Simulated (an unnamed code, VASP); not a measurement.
# ZrO2 in two plane-wave programs, part 3 of 3

One calculation is typed for both programs; each brings its own data sets. How far apart do they land? Of the first pair: The cell is taken from a series of runs on this material, whose earlier steps may have relaxed, scaled, displaced or heated it; both programs get it as it stands.

VASP 6.6.1 and the unnamed code.

So far. Step 6 (VASP: single point, PBEsol, pair 2): The run ends at a pressure of 15.42 GPa, with forces up to 0.026 eV/Å.

**8. The unnamed code: relaxation, PBEsol**

Level of this step: the unnamed code beside VASP: Kohn-Sham DFT, plane waves, PBEsol (unnamed code).

This run makes the geometry at which the two programs are then compared. The cell compared in this pair holds 128.68 Å³, against 125.87 Å³ for the pair before.

The structure compared here is the end of the unnamed-code relaxation.

File input.yaml:

```yaml
crystal:
  lattice:
    - [5.2566994738, 0.0, 0.0]
    - [0.0, 5.0502206091, 0.0]
    - [0.0, 0.0, 5.0705103706]
  atoms:
    - { symbol: Zr, position: [0.9687236364, 0.7328301491, 0.752678132] }
    - { symbol: Zr, position: [0.0312763636, 0.2671698509, 0.252678132] }
    - { symbol: Zr, position: [0.4687236364, 0.2671698509, 0.752678132] }
    - { symbol: Zr, position: [0.5312763636, 0.7328301491, 0.252678132] }
    - { symbol: O, position: [0.6328833189, 0.9300572921, 0.8914034608] }
    - { symbol: O, position: [0.3671166811, 0.0699427079, 0.3914034608] }
    - { symbol: O, position: [0.1328833189, 0.0699427079, 0.8914034608] }
    - { symbol: O, position: [0.8671166811, 0.9300572921, 0.3914034608] }
    - { symbol: O, position: [0.7681275413, 0.4618930864, -8.15927e-05] }
    - { symbol: O, position: [0.2318724587, 0.5381069136, 0.4999184073] }
    - { symbol: O, position: [0.2681275413, 0.5381069136, -8.15927e-05] }
    - { symbol: O, position: [0.7318724587, 0.4618930864, 0.4999184073] }
kpoints:
  mp_grid: { grid: [5, 6, 6] }
scf:
  occupations: { method: fermi_dirac, width: 0.02 }
hamiltonian:
  xc: pbesol
  pseudopotentials: { kind: paw, paw: { folder: soft_1 }, xc_functional: pbe }
basis:
  ecutwfc: 600
output:
  forces: true
  stress: true
relax:
  f_tol: 0.005
  max_steps: 70
  cell: { stress_tol: 0.02, p_target: 10 }
```

Launch:

```
$ dft run input.yaml --threads 4 --pin off --max-ram 10240MiB --backend cpu --events-out ev --progress --plain --runs-dir out
```

Numbers of over 12 decimals in the logs are rounded to 6 here.

What it wrote:

```text
[...]
Crystal: 12 atoms, lattice volume = 134.609 Å³
Basis set: ecut = 600 eV, 4505 PW (Γ), exchange–correlation on 90×90×90 points (8 copies of the dense FFT grid, shifted against one another)
Bands: 60, of which v1, the nominal top of the filled ones, is band 48 counted from 1 (47 counted from 0)
Symmetry: 4 space group operations
[...]
k-points: 48 of 180 (time reversal used)
[...]
- { symbol: O, position: [0.623358, 0.918688, 0.878982] }
    - { symbol: O, position: [0.376642, 0.081312, 0.378982] }
    - { symbol: O, position: [0.123358, 0.081312, 0.878982] }
    - { symbol: O, position: [0.876642, 0.918688, 0.378982] }
    - { symbol: O, position: [0.760580, 0.455432, 0.00649198] }
    - { symbol: O, position: [0.239420, 0.544568, 0.506492] }
    - { symbol: O, position: [0.260580, 0.544568, 0.00649198] }
    - { symbol: O, position: [0.739420, 0.455432, 0.506492] }
[key lines of the parts left out:]
SCF converged after 5 iterations
Free energy (F): -21022.855704 eV
Fermi energy:    13.796199 eV
P = ⅓ Tr σ = 9.9993 GPa (99.993 kbar)
```

Together with a second run for the bands (not shown), it took 92 s on 4 threads of AMD EPYC 7B13 (Zen 3), shared host.

**9. VASP: single point, PBEsol, pair 3**

The same cell, functional, mesh and smearing now go to VASP, with its own data sets.

File INCAR:

```
SYSTEM = ZrO2
PREC = Accurate
ENCUT = 600
EDIFF = 1E-06
NELM = 120
ISMEAR = -1
SIGMA = 0.02
LREAL = .FALSE.
ALGO = Normal
GGA = PS
NBANDS = 60
LASPH = .TRUE.
LORBIT = 11
LWAVE = .FALSE.
LCHARG = .FALSE.
ISIF = 2
GGA_COMPAT = .FALSE.
EFERMI = MIDGAP
KPAR = 2
```

File POSCAR:

```
ZrO2
1.0
    5.1918889756      0.0000000000      0.0000000000
    0.0000000000      4.9796445837      0.0000000000
    0.0000000000      0.0000000000      4.9773573678
Zr O
4 8
Direct
    0.9676745231      0.7309245393      0.7585261960
    0.0323254769      0.2690754607      0.2585261960
    0.4676745231      0.2690754607      0.7585261960
    0.5323254769      0.7309245393      0.2585261960
    0.6233579951      0.9186884874      0.8789818286
    0.3766420049      0.0813115126      0.3789818286
    0.1233579951      0.0813115126      0.8789818286
    0.8766420049      0.9186884874      0.3789818286
    0.7605804716      0.4554323663      0.0064919755
    0.2394195284      0.5445676337      0.5064919755
    0.2605804716      0.5445676337      0.0064919755
    0.7394195284      0.4554323663      0.5064919755
```

File KPOINTS:

```
Automatic mesh
0
Gamma
5 6 6
0 0 0
```

The projector-augmented-wave data sets are Zr_sv and O (PBE family, release 64).

Launch:

```
$ mpirun -np 2 vasp_std
```

What it wrote:

```text
[... set-up lines as in an earlier step ...]
 entering main loop
       N       E                     dE             d eps       ncg     rms          rms(c)
DAV:   1     0.101858242848E+04    0.10186E+04   -0.58719E+04  5760   0.184E+03
DAV:   2    -0.523337879092E+02   -0.10709E+04   -0.10283E+04  6812   0.492E+02
DAV:   3    -0.135463744164E+03   -0.83130E+02   -0.82636E+02  7720   0.130E+02
DAV:   4    -0.141253481219E+03   -0.57897E+01   -0.57842E+01  9144   0.273E+01
[...]
DAV:  13    -0.119867681249E+03    0.25151E-04   -0.27068E-04  6516   0.818E-02    0.352E-02
DAV:  14    -0.119867676531E+03    0.47180E-05   -0.27199E-05  6732   0.266E-02    0.325E-03
DAV:  15    -0.119867677107E+03   -0.57531E-06   -0.18666E-06  4132   0.748E-03
   1 F= -.11986768E+03 E0= -.11986768E+03  d E =0.000000E+00
```

OUTCAR, selected parts (step 9):

```text
  Total        8.3232350      8.4177284      8.2471304      0.0000000      0.0000000      0.0000000
  in kB      103.6287295    104.8052231    102.6811859      0.0000000      0.0000000      0.0000000
  external PRESSURE =     103.7050462 kB  Pullay stress =       0.0000000 kB

 POSITION                                       TOTAL-FORCE (eV/Angst)
 -----------------------------------------------------------------------------------
      5.02406      3.63974      3.77546         0.002877     -0.017904     -0.004501
      0.16783      1.33990      1.28678        -0.002877      0.017904     -0.004501
      2.42811      1.33990      3.77546         0.002877      0.017904     -0.004501
      2.76377      3.63974      1.28678        -0.002877     -0.017904     -0.004501
      3.23641      4.57474      4.37501         0.001856     -0.021872      0.007107
      1.95548      0.40490      1.88633        -0.001856      0.021872      0.007107
      0.64046      0.40490      4.37501         0.001856      0.021872      0.007107
      4.55143      4.57474      1.88633        -0.001856     -0.021872      0.007107
      3.94885      2.26789      0.03231        -0.011310     -0.009511     -0.002606
      1.24304      2.71175      2.52099         0.011310      0.009511     -0.002606
      1.35290      2.71175      0.03231        -0.011310      0.009511     -0.002606
      3.83898      2.26789      2.52099         0.011310     -0.009511     -0.002606
 -----------------------------------------------------------------------------------
    total drift:                               -0.000000      0.000000     -0.000052

  FREE ENERGIE OF THE ION-ELECTRON SYSTEM (eV)
  ---------------------------------------------------
  free  energy   TOTEN  =      -119.8676771068 eV

  energy  without entropy=     -119.8676771068  energy(sigma->0) =     -119.86767711

[... 1 part as in an earlier step ...]

[... 2 further parts left out ...]
[key lines of the parts left out:]
E-fermi :   8.7811
```

The run ends at a pressure of 10.37 GPa, with forces up to 0.023 eV/Å.

**10. Comparison**

Compared:

```tsv
quantity	unnamed code	VASP	difference
pressure (GPa)	10.00	10.37	-0.37
gap on the k mesh (eV)	3.984	3.970	+0.014
```

The largest component of a force difference here is 23 meV/Å. A gap on the mesh is an upper bound, since the band edges may lie between its points.

**11. Results**

```json
{
  "difference in volume (relaxation of cell and atoms, PBEsol)": "-0.091 %",
  "difference in gap on the k mesh (single point, PBEsol, pair 2)": "0.013 eV",
  "r.m.s. force difference (single point, PBEsol, pair 2)": "11 meV/Å",
  "difference in gap on the k mesh (single point, PBEsol, pair 3)": "0.014 eV",
  "r.m.s. force difference (single point, PBEsol, pair 3)": "11 meV/Å"
}
```

What this shows: The r.m.s. force difference is 11 meV/Å (single point, PBEsol, pair 2), at about the 12 meV/Å picked in this series as the mark of a large difference. 1 further pair of this series is not shown here. How closely two codes agree says nothing of how well the functional describes the real material.

[Lines on the potential files, build, host, timing and source positions are cut from VASP's logs without a mark.]

[Logs are printed without paths, hosts, clocks, repeated set-up lines and the standing remarks that a program may print on its own settings, such as how far it seeks lower states.]

[Hosts, paths, dates, database ids (printed as entryN), source tags and the programs' standing remarks are cut or masked in the printed files.]

[VASP runs that did not converge can be left out without a line of their own.]
